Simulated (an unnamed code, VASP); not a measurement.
## SrFe2As2: VASP beside the unnamed code

Aim: how closely do two programs agree when they are given the same cell, functional and k mesh? The cell is taken from a series of runs on this material, whose earlier steps may have relaxed, scaled, displaced or heated it; both programs get it as it stands.

Main program and level: unnamed code; plane waves, with VASP 6.6.1 beside it; single point at PBEsol.

## 1. The structure

Symmetry: Fmmm, No. 69, orthorhombic system. The conventional cell has a = 5.518 Å, b = 5.578 Å, c = 12.296 Å, α = 90.00°, β = 90.00°, γ = 90.00°. Nearest to Sr lie 8 As at 3.24 to 3.27 Å. Nearest to As lie 4 Fe at 2.39 Å and 4 Sr at 3.24 to 3.27 Å. Nearest to Fe lie 4 As at 2.39 Å. Farther neighbours are not listed.

Coordinates:

```cif
data_structure
_symmetry_space_group_name_H-M 'Fmmm'
_symmetry_Int_Tables_number 69
_cell_length_a 5.5175
_cell_length_b 5.5783
_cell_length_c 12.2965
_cell_angle_alpha 90.000
_cell_angle_beta 90.000
_cell_angle_gamma 90.000
_cell_volume 378.47
loop_
_atom_site_label
_atom_site_type_symbol
_atom_site_symmetry_multiplicity
_atom_site_Wyckoff_symbol
_atom_site_fract_x
_atom_site_fract_y
_atom_site_fract_z
_atom_site_occupancy
Sr1 Sr 4 a 0.00000 0.00000 0.00000 1
As1 As 8 i 0.50000 0.00000 0.13880 1
Fe1 Fe 8 f 0.75000 0.75000 0.25000 1
```

## 2. The unnamed code: single point, PBEsol

The unnamed code runs on its default PAW (the set named soft_2) files.

With cell and atoms fixed, the geometry can't cause a difference; cores, projectors, grids and the points listed under the comparison can.

input.yaml

```yaml
crystal:
  lattice:
    - [0.0, 2.78915, 6.14825]
    - [2.75875, 0.0, 6.14825]
    - [2.75875, 2.78915, 0.0]
  atoms:
    - { symbol: Sr, position: [0.0, 0.0, 0.0] }
    - { symbol: As, position: [0.6388, 0.6388, 0.3612] }
    - { symbol: As, position: [0.3612, 0.3612, 0.6388] }
    - { symbol: Fe, position: [0.25, 0.25, 0.25], spin: 3.0 }
    - { symbol: Fe, position: [0.75, 0.75, 0.75], spin: 3.0 }
hamiltonian:
  xc: pbesol
  pseudopotentials: { kind: paw }
magnetization:
  spin_polarized: true
kpoints:
  mp_grid: { grid: [8, 8, 8] }
scf:
  occupations: { method: methfessel_paxton, width: 0.1 }
  n_extra_bands: 10
output:
  forces: true
  stress: true
  eigenvalues: true
  write_density: true
  write_potential: true
  elf: true
  volumetric_format: npy
```

The run is started by

```bash
dft run input.yaml --threads 2 --pin off --max-ram 4608MiB --backend cpu --events-out ev --progress --plain --runs-dir out
```

Numbers of over 12 decimals in the logs are rounded to 6 here.

Log:

```text
Warning: the band count 46 (scf.n_extra_bands) hosts the net moment |M| = 6.0000 μB (N_el = 72) but caps the reachable moment at 2·n_bands − N_el = 20.0000 μB, below the 47 bands that the automatic rule leaves for it — a moment growing past the seed, or the majority channel's smearing tail, pins there with fewer empty majority states than that count leaves; raise or omit scf.n_extra_bands unless the cap is intended
scf.n_extra_bands = 10 over 36 filled bands (N_el = 72.0): the run solves 46 bands
Engine: dft, aarch64-unknown-linux-gnu
Pseudopotentials: kind: paw
Pseudopotential: Sr, paw, valence charge 10, recommended cutoff 420 eV (normal), Sr.paw
Pseudopotential: As, paw, valence charge 15, recommended cutoff 420 eV (normal), As.paw
Pseudopotential: Fe, paw, valence charge 16, recommended cutoff 420 eV (normal), Fe.paw
Functional definition: PBEsol
  exchange = pbesol_x
  correlation = pbesol_c
Crystal: 5 atoms, lattice volume = 94.616 Å³
Basis set: ecut = 420 eV, 1889 PW (Γ), exchange–correlation on 96×96×54 points (8 copies of the dense FFT grid, shifted against one another)
Bands: 46, of which v1, the nominal top of the filled ones, is band 36 counted from 1 (35 counted from 0)
Symmetry: 8 space group operations
Space group: Fmmm (ITA 69), of the structure as read, at distance tolerance 4.6e-5 Å
Magnetic group: BNS 69.521 (UNI 619), of the structure as read, at distance tolerance 4.6e-5 Å
k-points: 95 of 512
Non-local potential: Sr, projectors of the file, l = 0: 3, l = 1: 2, l = 2: 2
Non-local potential: As, projectors of the file, l = 0: 2, l = 1: 2, l = 2: 3, l = 3: 1
Non-local potential: Fe, projectors of the file, l = 0: 3, l = 1: 2, l = 2: 3, l = 3: 1
PAW form: soft (Blöchl's): semilocal exchange-correlation on the pseudo side does not see the compensation charge
PAW frozen core: Sr, regenerated for the run's functional, and the local potential with it (the file was generated under x = pbe(κ = 0.804, μ = 0.219515), c = pbe(β = 0.066725))
PAW frozen core: As, regenerated for the run's functional, and the local potential with it (the file was generated under x = pbe(κ = 0.804, μ = 0.219515), c = pbe(β = 0.066725))
PAW frozen core: Fe, regenerated for the run's functional, and the local potential with it (the file was generated under x = pbe(κ = 0.804, μ = 0.219515), c = pbe(β = 0.066725))
PAW one-centre angular grid: Sr, 110 points (default); XC on 64 Gauss nodes
PAW one-centre angular grid: As, 590 points (default); XC on 64 Gauss nodes
PAW one-centre angular grid: Fe, 590 points (default); XC on 64 Gauss nodes
Initial density: superposition of atomic densities (chi_scale 0.1, normalization cell, long waves kept (reshape's long-wave potential 0.03 eV rms))
Starting moments: Σ|m| = 6 μB on 2 of 5 sites
Initial wavefunctions: pseudopotential atomic-orbital guess
Functional: x = pbesol(κ = 0.804, μ = 0.123457), c = pbesol(β = 0.046)
SCF iter   1: F=—  HF=-22017.625106 eV  |F-HF|=—  |Δ(HF+E_count)|=         —  Δρ=2.90e-2 (↑2.90e-2 ↓2.31e-2)  dr2=2.85e0  dr2_m=1.49e-1  M=5.035 μB ∫|m|=5.372 μB  β_m=0.30  ethr=3.10e-3  ⟨swp⟩=7.5  Hψ=37713  notcnv=0  defer=8
Mixer restart at iter 1: flushing history
preconditioner: auto → Kerker (q_TF=auto, 2.607 Å⁻¹)  [metal: Δε(μ)=0.013 eV  Ē_g=9.271 eV  σ=0.100 eV  W_gap=0.07  n_scr=32 (ndim 8)  ℏωp=22.3 eV  f_vac=0.000  D(μ)=3.99/eV (n_scr^D=32)]
spin=Collinear: Kerker preconditioning applied to the charge; magnetization (m = ρ↑ − ρ↓) channel mixes plain (no charge-response kernel on spin).
SCF iter   2: F=—  HF=-22017.442740 eV  |F-HF|=—  |Δ(HF+E_count)|=   1.82e-1  Δρ=2.20e-2 (↑1.93e-2 ↓2.20e-2)  dr2=1.35e0  dr2_m=1.71e-1  M=4.821 μB ∫|m|=5.165 μB  β_m=0.60  ethr=3.10e-3  ⟨swp⟩=2.1  Hψ=11373  notcnv=0  defer=689
SCF iter   3: F=—  HF=-22018.345170 eV  |F-HF|=—  |Δ(HF+E_count)|=   9.02e-1  Δρ=2.29e-2 (↑2.29e-2 ↓2.12e-2)  dr2=3.36e-1  dr2_m=3.67e-1  M=4.147 μB ∫|m|=4.550 μB  β_m=0.80  ethr=1.88e-3  ⟨swp⟩=3.0  Hψ=13180  notcnv=0  defer=689
SCF iter   4: F=—  HF=-22018.435921 eV  |F-HF|=—  |Δ(HF+E_count)|=   9.08e-2  Δρ=2.51e-2 (↑1.10e-2 ↓2.51e-2)  dr2=5.19e-1  dr2_m=2.64e-1  M=3.675 μB ∫|m|=4.113 μB  β_m=0.12  ethr=4.66e-4  ⟨swp⟩=2.8  Hψ=14422  notcnv=0  defer=642
SCF iter   5: F=—  HF=-22018.440188 eV  |F-HF|=—  |Δ(HF+E_count)|=   4.27e-3  Δρ=1.70e-2 (↑1.70e-2 ↓1.45e-2)  dr2=1.20e-1  dr2_m=1.96e-1  M=3.516 μB ∫|m|=3.946 μB  β_m=0.43  ethr=4.66e-4  ⟨swp⟩=2.1  Hψ=11260  notcnv=0  defer=642
SCF iter   6: F=—  HF=-22018.731536 eV  |F-HF|=—  |Δ(HF+E_count)|=         —  Δρ=4.26e-2 (↑4.26e-2 ↓3.48e-2)  dr2=6.59e-2  dr2_m=1.28e0  M=1.499 μB ∫|m|=1.915 μB  β_m=1.00  ethr=1.66e-4  ⟨swp⟩=2.9  Hψ=15446  notcnv=0  defer=652
Mixer restart at iter 6: flushing history
[...]
spin=Collinear: Kerker preconditioning applied to the charge; magnetization (m = ρ↑ − ρ↓) channel mixes plain (no charge-response kernel on spin).
SCF iter   2: F=—  HF=-22018.627559 eV  |F-HF|=—  |Δ(HF+E_count)|=   3.88e-4  S|Δr|=    0.00e0  Δρ=6.05e-4 (↑6.03e-4 ↓6.05e-4)  dr2=1.11e-3  dr2_m=9.15e-5  M=0.000 μB ∫|m|=3.803 μB  β_m=0.28  ethr=1.08e-5  ⟨swp⟩=1.9  Hψ=9432  notcnv=0
SCF iter   3: F=—  HF=-22018.627487 eV  |F-HF|=—  |Δ(HF+E_count)|=   7.16e-5  S|Δr|=    0.00e0  Δρ=3.79e-4 (↑3.72e-4 ↓3.79e-4)  dr2=1.12e-3  dr2_m=6.64e-5  M=-0.000 μB ∫|m|=3.800 μB  β_m=0.25  ethr=1.54e-6  ⟨swp⟩=2.0  Hψ=10021  notcnv=0
[...]
SCF iter   5: F=—  HF=-22018.627457 eV  |F-HF|=—  |Δ(HF+E_count)|=   1.67e-5  S|Δr|=    0.00e0  Δρ=7.65e-4 (↑7.65e-4 ↓4.27e-4)  dr2=1.32e-3  dr2_m=6.97e-5  M=-0.008 μB ∫|m|=3.809 μB  β_m=0.31  ethr=5.96e-7  ⟨swp⟩=2.0  Hψ=10674  notcnv=0  recentre
SCF iter   6: F=—  HF=-22018.627421 eV  |F-HF|=—  |Δ(HF+E_count)|=   3.56e-5  S|Δr|=    0.00e0  Δρ=2.45e-4 (↑9.13e-5 ↓2.45e-4)  dr2=1.02e-4  dr2_m=1.38e-5  M=0.002 μB ∫|m|=3.810 μB  β_m=0.46  ethr=5.96e-7  ⟨swp⟩=1.3  Hψ=8834  notcnv=0
SCF iter   7: F=—  HF=-22018.627414 eV  |F-HF|=—  |Δ(HF+E_count)|=   7.26e-6  S|Δr|=    0.00e0  Δρ=8.24e-5 (↑5.46e-5 ↓8.24e-5)  dr2=1.21e-5  dr2_m=2.75e-6  M=0.000 μB ∫|m|=3.815 μB  β_m=0.73  ethr=1.41e-7  ⟨swp⟩=2.0  Hψ=10490  notcnv=0
SCF iter   8: F=—  HF=-22018.627423 eV  |F-HF|=—  |Δ(HF+E_count)|=   9.10e-6  S|Δr|=    0.00e0  Δρ=3.93e-5 (↑3.20e-5 ↓3.93e-5)  dr2=9.08e-7  dr2_m=7.79e-7  M=0.000 μB ∫|m|=3.819 μB  β_m=0.75  ethr=1.68e-8  ⟨swp⟩=2.1  Hψ=10474  notcnv=0
SCF iter   9: F=—  HF=-22018.627424 eV  |F-HF|=—  |Δ(HF+E_count)|=   5.69e-7  S|Δr|=    0.00e0  Δρ=3.44e-5 (↑3.44e-5 ↓2.76e-5)  dr2=3.57e-6  dr2_m=2.32e-7  M=-0.000 μB ∫|m|=3.821 μB  β_m=0.75  ethr=1.26e-9  ⟨swp⟩=2.1  Hψ=15318  notcnv=0
SCF iter  10: F=—  HF=-22018.627423 eV  |F-HF|=—  |Δ(HF+E_count)|=   1.92e-7  S|Δr|=    0.00e0  Δρ=9.09e-6 (↑9.09e-6 ↓8.16e-6)  dr2=2.90e-7  dr2_m=1.53e-8  M=-0.000 μB ∫|m|=3.822 μB  β_m=0.85  ethr=1.26e-9  ⟨swp⟩=2.0  Hψ=10317  notcnv=0
SCF iter  11: F=-22018.627423 eV  HF=-22018.627423 eV  |F-HF|=4.27e-8  |Δ(HF+E_count)|=   1.95e-8  S|Δr|=    0.00e0  Δρ=4.69e-6 (↑4.69e-6 ↓3.38e-6)  dr2=4.88e-8  dr2_m=1.48e-9  M=0.000 μB ∫|m|=3.822 μB  ethr=1.39e-10  ⟨swp⟩=8.9  Hψ=53254  notcnv=0
SCF 4 converged in 11 iterations: F = -22018.627423 eV  dr2 = 4.88e-8
iter 1 solved again at ethr=2.85e-5 eV; its pass at ethr=3.10e-3 eV (dr2=2.05e-2 eV) is discarded
SCF iter   1: F=—  HF=-22018.707568 eV  |F-HF|=—  |Δ(HF+E_count)|=         —  Δρ=1.53e-5 (↑1.51e-5 ↓1.53e-5)  dr2=5.56e-7  dr2_m=6.41e-9  M=0.000 μB ∫|m|=3.798 μB  β_m=0.30  ethr=2.85e-5  ⟨swp⟩=2.0  Hψ=50065  notcnv=0
eigensolver tolerance schedule: the retry pair's looser diagonalisation over-reported the residual by 36959.74 of it (diagonalisation noise at an unbounded share of the residual, at the tolerance the schedule requests for it); recorded, not acted on — ethr = c·dr2/N_el stays at c = 1.0e-1
preconditioner: auto → Kerker (q_TF=auto, 2.607 Å⁻¹)  [metal: Δε(μ)=0.045 eV  Ē_g=9.189 eV  σ=0.100 eV  W_gap=0.11  n_scr=32 (ndim 8)  ℏωp=22.3 eV  f_vac=0.000  D(μ)=4.84/eV (n_scr^D=40)]
spin=Collinear: Kerker preconditioning applied to the charge; magnetization (m = ρ↑ − ρ↓) channel mixes plain (no charge-response kernel on spin).
SCF iter   2: F=-22018.707620 eV  HF=-22018.707621 eV  |F-HF|=2.02e-7  |Δ(HF+E_count)|=   5.23e-5  Δρ=9.12e-6 (↑9.12e-6 ↓6.44e-6)  dr2=2.12e-7  dr2_m=5.57e-9  M=0.000 μB ∫|m|=3.798 μB  ethr=7.72e-10  ⟨swp⟩=4.9  Hψ=31426  notcnv=0
SCF 5 converged in 2 iterations: F = -22018.707620 eV  dr2 = 2.12e-7
WARN: the starting moments were not kept: 1 of 2 ended reversed and 1 kept their direction, counting a site from 0.1 of the cell's largest site moment. The largest reversed, site 4 (counted from 0, in the order of the report's site_moments_mub), started with +3.0 μB and closes at -1.7e0 μB in its sphere. The net magnetisation is 2.7e-5 μB in size, at most 0.1 of the 6 μB that the starting moments add up to as vectors [...]
this state was not tested for a lower state beside it, because cold or Methfessel-Paxton smearing, or corrected tetrahedra, fill the levels in a way that the test cannot read (fill_not_monotonic; see scf.lower_state_search)
SCF converged after 11 iterations
Magnetization: 0.0000 μB (36.0000 up, 36.0000 down)
Absolute magnetization: 3.8249 μB (∫|ρ↑−ρ↓|, with the PAW one-centre terms)
Spin contamination: 1.3640 ħ² per cell (⟨S²⟩ above its minimum at these occupations)
Per-site moments (μB) at R_I (Å): [(-2.0619088351170652e-7, 1.338161), (-6.992574656177195e-7, 0.986317), (-6.992574653978418e-7, 0.986317), (1.693571, 0.986317), (-1.693544, 0.986317)]
Free energy (F): -22018.627423 eV
Harris-Foulkes:  -22018.627423 eV  (|F-HF|=4.27e-8)
Internal energy: -22018.631428 eV  (E = F + TS)
E sigma→0 (E₀):  -22018.628425 eV
Entropy (-TS):   0.004005 eV (0.801 meV/atom)
Fermi energy:    12.436449 eV
Step filling:    the computed levels leave a gap of 0.0000 eV = 0.0 smearing widths at the electron count; against every level under it full and every level over it empty, smearing changes F+E_penalty+E_count by +0.736 meV and its σ→0 estimate by -0.265 meV
--- Per-component energies (eV) ---
  E_band       = -1071.062604
  E_kinetic    = 1157.407919
  E_local      = -10937.832349  (includes V_loc(G=0)·N_el)
  E_nonlocal   = -689.459467
  E_hartree    = 5101.582188
  E_xc         = -563.867475
  E_vxc        = -623.804294  (∫ρ·V_xc dr)
  E_paw        = -8903.929550  (= ΣΔE_a)
  E_vpaw       = -180.522055  (= ΣTr[D̂ρ^β])
  E_aug_tail   = 0.001658  (compensation charges beyond the density's cutoff)
  E_ewald      = -7184.959961
  E_core_change = 2.425608  (= ΣΔE_core)
  E_smearing   = 0.004005  (= −TS)
  E_closure    = -0.000000  (closes the sum)
  Σ components = -22018.627423   (vs F -22018.627423, Δ=0.00e0)
--- Forces (eV/Å), atoms counted from 1 ---
  atom   1  Sr     0.00000000     0.00000000     0.00000000
  atom   2  As     0.00000000     0.00000000     1.07103418
  atom   3  As     0.00000000     0.00000000    -1.07103418
  atom   4  Fe     0.00000000     0.00000000     0.00000000
  atom   5  Fe     0.00000000     0.00000000     0.00000000
  max |Σ_I F_I| component: 0.00e0 eV/Å
--- Stress (GPa, compression-positive) ---
       -4.616314       0.000000       0.000000
        0.000000      -5.725767       0.000000
        0.000000       0.000000      -6.724099
  P = ⅓ Tr σ = -5.6887 GPa (-56.887 kbar)
--- Band table (eV; the first three rows and the last of 190) ---
  k-point 0 ↑: bands = [... 32 lower, 12.0838, 12.2636, 12.2668, 12.2928, 13.1252, 13.1302, 14.6889, 14.7120, ... 6 higher]
  k-point 1 ↑: bands = [... 32 lower, 11.8661, 12.1105, 12.1716, 12.3242, 13.0500, 13.1919, 14.3462, 14.4786, ... 6 higher]
  k-point 2 ↑: bands = [... 32 lower, 11.4548, 11.9100, 11.9300, 12.3261, 12.8076, 13.3849, 14.1247, 14.4895, ... 6 higher]
  k-point 94 ↓: bands = [... 32 lower, 11.3758, 12.3839, 12.3868, 12.4303, 12.5812, 13.1263, 13.9109, 14.7279, ... 6 higher]
```

Wall time 7.1 min (2 threads of Arm Neoverse V2, shared host); peak memory 2.6 GiB.

The column dr2 measures how far the density is from self-consistency, as an energy; F and HF (Harris–Foulkes) agree once it is small.

The run ends at a pressure of -5.69 GPa, with forces up to 1.1 eV/Å.

(Part 1 of 2 ends here.)

[Lines on the potential files, build, host, timing and source positions are cut from VASP's logs without a mark.]

[Logs are printed without paths, hosts, clocks, repeated set-up lines and the standing remarks that a program may print on its own settings, such as how far it seeks lower states.]

[Hosts, paths, dates, database ids (printed as entryN), source tags and the programs' standing remarks are cut or masked in the printed files.]
